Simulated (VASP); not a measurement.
# Rb2Te: band edges, masses and strain, part 8 of 9

Wanted: where the band edges of Rb2Te lie, how heavy the carriers are and how strain moves the gap. The start is a computed cell from the Materials Project.

VASP 6.6.1, plane waves and PAW; the level of theory is named at each step.

So far, least gap on mesh and path (eV): step 3 (bands on a dense mesh, LDA) 1.66; step 5 (bands with spin-orbit coupling, LDA, spin-orbit coupling) 1.48; step 8 (bands on the mesh of the strain series, LDA) 1.66; step 10 (bands of the strained cell, strain hydrostatic -0.5 %, LDA) 1.68; step 12 (bands of the strained cell, strain hydrostatic 0.5 %, LDA) 1.64.

**16. Bands of the strained cell, strain along x 0.5 %**

Level of this step: LDA; plane waves and PAW (Rb_sv, Te) (VASP).

INCAR reads:

```
SYSTEM = Rb2Te
PREC = Accurate
ENCUT = 400
EDIFF = 1E-06
NELM = 100
ISMEAR = 0
SIGMA = 0.02
LREAL = .FALSE.
ALGO = Normal
GGA = CA
NBANDS = 25
LORBIT = 11
LWAVE = .FALSE.
LCHARG = .FALSE.
KPAR = 4
ISIF = 2
```

POSCAR reads:

```
Rb2Te
1.0
    0.0000000000      4.2811040000      4.2811040000
    4.3025095200      0.0000000000      4.2811040000
    4.3025095200      4.2811040000      0.0000000000
Rb Te
2 1
Direct
    0.2500000000      0.2500000000      0.2500000000
    0.7500000000      0.7500000000      0.7500000000
    0.0000000000      0.0000000000      0.0000000000
```

KPOINTS reads:

```
Automatic mesh
0
Gamma
6 6 6
0 0 0
```

KPOINTS_OPT reads:

```
Line mode
16
Line-mode
Reciprocal
  0.00000000   0.00000000   0.00000000 GAMMA
 -0.50000000  -0.50000000   0.00000000 X

 -0.50000000  -0.50000000   0.00000000 X
 -0.74751863  -0.50000000  -0.24751863 Y

 -0.74751863  -0.50000000  -0.24751863 Y
 -0.74751863  -0.37375931  -0.37375931 S

 -0.74751863  -0.37375931  -0.37375931 S
  0.00000000   0.00000000   0.00000000 GAMMA

  0.00000000   0.00000000   0.00000000 GAMMA
  0.00000000   0.50000000   0.50000000 Z

  0.00000000   0.50000000   0.50000000 Z
 -0.25248137   0.37375931   0.37375931 S1

 -0.25248137   0.37375931   0.37375931 S1
 -0.50000000   0.00000000   0.00000000 N

 -0.50000000   0.00000000   0.00000000 N
 -0.50000000  -0.25000000   0.25000000 P

 -0.50000000  -0.25000000   0.25000000 P
 -0.25248137   0.24751863   0.50000000 Y1

 -0.25248137   0.24751863   0.50000000 Y1
  0.00000000   0.50000000   0.50000000 Z

 -0.50000000  -0.50000000   0.00000000 X
 -0.50000000  -0.25000000   0.25000000 P
```

PAW data sets: Rb_sv and Te (LDA family, release 64).

On the command line:

```console
$ mpirun -np 4 vasp_std
```

Output:

```text
[... set-up lines as in an earlier step ...]
 entering main loop
       N       E                     dE             d eps       ncg     rms          rms(c)
DAV:   1     0.108502105527E+03    0.10850E+03   -0.79173E+03  1500   0.614E+02
DAV:   2     0.275758791144E+00   -0.10823E+03   -0.10471E+03  1834   0.154E+02
DAV:   3    -0.950577622823E+01   -0.97815E+01   -0.97414E+01  2521   0.392E+01
DAV:   4    -0.975124148298E+01   -0.24547E+00   -0.24530E+00  2095   0.596E+00
[...]
DAV:  13    -0.890942476689E+01   -0.11531E-04   -0.20595E-05  1784   0.184E-02    0.123E-02
DAV:  14    -0.890941999477E+01    0.47721E-05   -0.28696E-05  1634   0.136E-02    0.709E-03
DAV:  15    -0.890941981658E+01    0.17819E-06   -0.31455E-06  1556   0.560E-03
   1 F= -.89094198E+01 E0= -.89094198E+01  d E =-.129632E-33
 Start KPOINTS_OPT (optional k-point list driver)
k-point batch [1-30\176]
       N       E                     dE             ncg
DAV:   1    -0.434525863268E+04   -0.15638E+05     1500
DAV:   2    -0.747828070705E+04   -0.31330E+04     1916
DAV:   3    -0.772162907253E+04   -0.24335E+03     2444
DAV:   4    -0.772827717883E+04   -0.66481E+01     2158
DAV:   5    -0.772845138643E+04   -0.17421E+00     2334
DAV:   6    -0.772845353671E+04   -0.21503E-02     2110
DAV:   7    -0.772845357932E+04   -0.42611E-04     2328
DAV:   8    -0.772845358010E+04   -0.78133E-06     1728
[...]
k-point batch [151-176\176]
       N       E                     dE             ncg
DAV:   1    -0.153017470319E+04   -0.17037E+05     1300
DAV:   2    -0.430247362812E+04   -0.27723E+04     1601
DAV:   3    -0.452745410427E+04   -0.22498E+03     2094
DAV:   4    -0.453769617813E+04   -0.10242E+02     1896
DAV:   5    -0.453790549832E+04   -0.20932E+00     2022
DAV:   6    -0.453790999232E+04   -0.44940E-02     1792
DAV:   7    -0.453791004148E+04   -0.49160E-04     2040
DAV:   8    -0.453791004250E+04   -0.10237E-05     1544
DAV:   9    -0.453791004256E+04   -0.57632E-07     1336
```

It took 37 s on 4 MPI ranks of Intel Xeon 6975P-C (Granite Rapids), shared host; peak memory 1 GiB; 2.4 min of CPU time.

From OUTCAR (step 16):

```text
  Total       -1.3019283     -1.2366097     -1.2366097     -0.0000000      0.0000000      0.0000000
  in kB      -13.2261751    -12.5626088    -12.5626088     -0.0000000      0.0000000      0.0000000
  external PRESSURE =     -12.7837976 kB  Pullay stress =       0.0000000 kB

 POSITION                                       TOTAL-FORCE (eV/Angst)
 -----------------------------------------------------------------------------------
      2.15125      2.14055      2.14055         0.000000      0.000000      0.000000
      6.45376      6.42166      6.42166        -0.000000     -0.000000     -0.000000
      0.00000      0.00000      0.00000         0.000000      0.000000     -0.000000
 -----------------------------------------------------------------------------------
    total drift:                                0.000000     -0.000000      0.000000

  FREE ENERGIE OF THE ION-ELECTRON SYSTEM (eV)
  ---------------------------------------------------
  free  energy   TOTEN  =        -8.9094198166 eV

  energy  without entropy=       -8.9094198166  energy(sigma->0) =       -8.90941982

[... 2 parts as in an earlier step ...]

[... 1 further part left out ...]
[key lines of the parts left out:]
E-fermi :  -0.1640
```

Electronic bands along the path, in eV, zero at the valence-band top; v1 is the highest filled band, c1 the lowest empty one:

| point | v4 | v3 | v2 | v1 | c1 | c2 | c3 | c4 |
| --- | --- | --- | --- | --- | --- | --- | --- | --- |
| Γ | -8.60 | -0.21 | -0.20 | -0.20 | 1.65 | 4.23 | 4.24 | 6.15 |
| 0.53 of the way | -8.46 | -0.64 | -0.09 | -0.09 | 3.01 | 3.83 | 4.65 | 4.67 |
| X | -8.36 | -0.79 | -0.01 | 0.00 | 2.84 | 3.75 | 5.18 | 5.41 |
| 0.53 of the way | -8.36 | -0.67 | -0.15 | -0.01 | 2.93 | 3.94 | 4.93 | 5.42 |
| Y | -8.36 | -0.42 | -0.42 | -0.01 | 3.01 | 4.34 | 4.39 | 5.25 |
| 0.47 of the way | -8.36 | -0.54 | -0.29 | -0.02 | 3.01 | 4.15 | 4.64 | 5.25 |
| S | -8.36 | -0.60 | -0.23 | -0.02 | 3.02 | 4.02 | 4.92 | 5.26 |
| 0.53 of the way | -8.47 | -0.51 | -0.17 | -0.13 | 2.85 | 4.20 | 4.32 | 5.26 |
| Γ | -8.60 | -0.21 | -0.20 | -0.20 | 1.65 | 4.23 | 4.24 | 6.15 |
| 0.47 of the way | -8.48 | -0.59 | -0.11 | -0.11 | 2.80 | 3.85 | 4.56 | 4.92 |
| Z | -8.36 | -0.80 | 0.00 | 0.00 | 2.83 | 3.77 | 5.17 | 5.37 |
| 0.53 of the way | -8.36 | -0.74 | -0.07 | -0.01 | 2.89 | 3.86 | 5.17 | 5.20 |
| S1 | -8.36 | -0.60 | -0.23 | -0.02 | 3.02 | 4.02 | 4.92 | 5.26 |
| 0.53 of the way | -8.39 | -0.55 | -0.21 | -0.06 | 3.46 | 3.86 | 4.70 | 4.71 |
| N | -8.40 | -0.62 | -0.08 | -0.08 | 3.53 | 3.93 | 4.53 | 4.55 |
| 0.47 of the way | -8.39 | -0.53 | -0.24 | -0.06 | 3.37 | 3.96 | 4.66 | 4.76 |
| P | -8.36 | -0.42 | -0.42 | -0.02 | 3.00 | 4.36 | 4.36 | 5.23 |
| 0.47 of the way | -8.37 | -0.60 | -0.22 | -0.03 | 3.02 | 4.00 | 4.95 | 5.26 |
| Y1 | -8.36 | -0.42 | -0.42 | -0.01 | 3.01 | 4.34 | 4.39 | 5.25 |
| 0.53 of the way | -8.36 | -0.71 | -0.12 | -0.01 | 2.90 | 3.92 | 4.96 | 5.37 |
| Z | -8.36 | -0.80 | 0.00 | 0.00 | 2.83 | 3.77 | 5.17 | 5.37 |
| jump to X | -8.36 | -0.79 | -0.01 | 0.00 | 2.84 | 3.75 | 5.18 | 5.41 |
| 0.53 of the way | -8.36 | -0.67 | -0.15 | -0.01 | 2.92 | 3.94 | 4.90 | 5.44 |
| P | -8.36 | -0.42 | -0.42 | -0.02 | 3.00 | 4.36 | 4.36 | 5.23 |

Of the projections kept (Rb, Te), the largest for each band there; the rest of the weight can lie on other orbitals:

| point | v4 | v3 | v2 | v1 | c1 | c2 | c3 | c4 |
| --- | --- | --- | --- | --- | --- | --- | --- | --- |
| Γ | Te 0.99 | Te 0.93 | Te 0.93 | Te 0.93 | Te 0.52 | Rb 0.90 | Rb 0.91 | Rb 0.62 |
| X | Te 0.90 | Te 0.90 | Te 0.91 | Te 0.91 | Rb 0.90 | Rb 0.88 | Rb 1.00 | Te 0.71 |
| Y | Te 0.89 | Te 0.90 | Te 0.90 | Te 0.90 | Rb 0.82 | Rb 0.63 | Rb 0.63 | Rb 0.84 |
| S | Te 0.89 | Te 0.90 | Te 0.89 | Te 0.91 | Rb 0.80 | Rb 0.70 | Te 0.56 | Rb 0.86 |
| Γ | Te 0.99 | Te 0.93 | Te 0.93 | Te 0.93 | Te 0.52 | Rb 0.90 | Rb 0.91 | Rb 0.62 |
| Z | Te 0.89 | Te 0.90 | Te 0.91 | Te 0.91 | Rb 0.90 | Rb 0.88 | Rb 1.00 | Te 0.71 |

Between step 8 and this run (strain along x 0.5 %) the value for the least gap on mesh and path moves from 1.66 eV to 1.65 eV.

**17. Deformation of the gap**

This step: gap under strain, LDA; plane waves and PAW (VASP 6.6.1).

The slopes are differences of the gaps above.

No new run; the numbers come from the runs before.

Linear strain along the axis, or along all three; slopes differ where strain splits an edge or moves it to another point. Gap under strain:

| strain | gap at -0.5 % (eV) | gap unstrained (eV) | gap at +0.5 % (eV) | slope under compression (eV per unit strain) | slope under tension (eV per unit strain) |
| --- | --- | --- | --- | --- | --- |
| hydrostatic | 1.684 | 1.662 | 1.639 | -4.52 | -4.5 |
| along x | 1.666 | 1.662 | 1.65 | -0.8 | -2.26 |

**18. Orbitals for bands with HSE06**

This step: PBE; plane waves and PAW (Rb_sv, Te) (VASP 6.6.1).

The hybrid starts from PBE orbitals, which saves many expensive cycles.

INCAR reads:

```
SYSTEM = Rb2Te
PREC = Accurate
ENCUT = 400
EDIFF = 1E-05
NELM = 100
ISMEAR = 0
SIGMA = 0.02
LREAL = .FALSE.
ALGO = Normal
GGA = PE
NBANDS = 18
LORBIT = 11
LWAVE = .TRUE.
LCHARG = .FALSE.
KPAR = 4
```

POSCAR reads:

```
Rb2Te
1.0
    0.0000000000      4.2811040000      4.2811040000
    4.2811040000      0.0000000000      4.2811040000
    4.2811040000      4.2811040000      0.0000000000
Rb Te
2 1
Direct
    0.2500000000      0.2500000000      0.2500000000
    0.7500000000      0.7500000000      0.7500000000
    0.0000000000      0.0000000000      0.0000000000
```

KPOINTS reads:

```
Automatic mesh
0
Gamma
4 4 4
0 0 0
```

On the command line:

```console
$ mpirun -np 4 vasp_std
```

Output:

```text
[banner, memory and clock lines left out]
running    4 mpi-ranks, on    1 nodes
 distrk:  each k-point on    1 cores,    4 groups
 distr:  one band on    1 cores,    1 groups

 POSCAR found type information on POSCAR RbTe
 POSCAR found :  2 types and       3 ions
|                                                                             |
|               ----> ADVICE to this user running VASP <----                  |
|                                                                             |
|     You enforced a specific xc type in the INCAR file but a different       |
|     [... a line on the potential file left out ...]
|     I HOPE YOU KNOW WHAT YOU ARE DOING!                                     |
|                                                                             |

 LDA part: xc-table for (Slater+PW92), standard interpolation
 POSCAR, INCAR and KPOINTS ok, starting setup
 FFT: planning ... GRIDC
 FFT: planning ... GRID_SOFT
 FFT: planning ... GRID
 WAVECAR not read
 entering main loop
       N       E                     dE             d eps       ncg     rms          rms(c)
DAV:   1     0.118773461647E+03    0.11877E+03   -0.85110E+03   288   0.854E+02
DAV:   2     0.247095769629E+01   -0.11630E+03   -0.11510E+03   336   0.195E+02
DAV:   3    -0.858180260951E+01   -0.11053E+02   -0.11026E+02   480   0.545E+01
DAV:   4    -0.877377847325E+01   -0.19198E+00   -0.19190E+00   398   0.754E+00
DAV:   5    -0.878134970682E+01   -0.75712E-02   -0.75706E-02   436   0.114E+00    0.450E+00
DAV:   6    -0.807910347882E+01    0.70225E+00   -0.13409E+00   354   0.379E+00    0.329E+00
DAV:   7    -0.796631622789E+01    0.11279E+00   -0.11555E+00   318   0.304E+00    0.170E+00
DAV:   8    -0.799103518846E+01   -0.24719E-01   -0.20820E-01   312   0.145E+00    0.278E-01
DAV:   9    -0.798857123548E+01    0.24640E-02   -0.35723E-02   352   0.572E-01    0.279E-01
DAV:  10    -0.799025295498E+01   -0.16817E-02   -0.38942E-03   348   0.188E-01    0.109E-01
DAV:  11    -0.799353024308E+01   -0.32773E-02   -0.56858E-03   296   0.282E-01    0.451E-02
DAV:  12    -0.799358636620E+01   -0.56123E-04   -0.15475E-04   388   0.599E-02    0.226E-02
DAV:  13    -0.799376391502E+01   -0.17755E-03   -0.42862E-04   290   0.651E-02    0.175E-02
DAV:  14    -0.799376427458E+01   -0.35956E-06   -0.14051E-05   324   0.140E-02
   1 F= -.79937643E+01 E0= -.79937643E+01  d E =-.373549E-12
 writing wavefunctions
```

The job ended after 4.2 s (4 MPI ranks; peak memory 0.91 GiB; 15 s of CPU time).

Parts of OUTCAR (step 18):

```text
   k-points           NKPTS =      8   k-points in BZ     NKDIM =      8   number of bands    NBANDS=     18

   NELECT =      24.0000    total number of electrons

 E-fermi :   0.0701

 k-point     1 :       0.0000    0.0000    0.0000
  band No.  band energies     occupation
    ...
      8     -10.5080      2.00000
      9      -8.5620      2.00000
     10      -0.2197      2.00000
     11      -0.2197      2.00000
     12      -0.2197      2.00000
     13       1.8766      0.00000
     14       4.3644      0.00000
     15       4.3644      0.00000
     16       6.3467      0.00000
     17       6.3467      0.00000
    ...

  Total        0.1505300      0.1505300      0.1505300      0.0000000      0.0000000      0.0000000
  in kB        1.5368671      1.5368671      1.5368671      0.0000000      0.0000000      0.0000000
  external PRESSURE =       1.5368671 kB  Pullay stress =       0.0000000 kB

 POSITION                                       TOTAL-FORCE (eV/Angst)
 -----------------------------------------------------------------------------------
      2.14055      2.14055      2.14055         0.000000      0.000000      0.000000
      6.42166      6.42166      6.42166        -0.000000     -0.000000     -0.000000
      0.00000      0.00000      0.00000        -0.000000     -0.000000     -0.000000
 -----------------------------------------------------------------------------------
    total drift:                                0.000000     -0.000000      0.000000

  FREE ENERGIE OF THE ION-ELECTRON SYSTEM (eV)
  ---------------------------------------------------
  free  energy   TOTEN  =        -7.9937642746 eV

  energy  without entropy=       -7.9937642746  energy(sigma->0) =       -7.99376427

[... 6 parts as in an earlier step ...]

[... 10 further parts left out ...]
```

The PAW data sets were made with LDA, a small mismatch for this functional.

Numbers from this step:

```yaml
scf_cycles: 14
bands: 18
irreducible_k_points: 8
symmetry_operations: 48
free_energy_toten: -7.994 eV
fermi_energy: 0.0701 eV
pressure: 0.1537 GPa
valence_top_at_k: 0.5, 0.5, 0
gap_on_the_k_mesh: 1.900 eV
least_direct_gap_on_the_k_mesh: 2.096 eV
```

At this level the gap is 1.90 eV on the k-mesh of the self-consistent run, which can miss the band edges.

(Continued in part 9 of 9.)

[Lines on the potential files, build, host, timing and source positions are cut from VASP's logs without a mark.]

[Logs are printed without paths, hosts, clocks, repeated set-up lines and the standing remarks that a program may print on its own settings, such as how far it seeks lower states.]

[Hosts, paths, dates, database ids (printed as entryN), source tags and the programs' standing remarks are cut or masked in the printed files.]

[In band tables of VASP the shares of atoms and orbitals are scaled to a sum of 1 inside the atoms' spheres.]
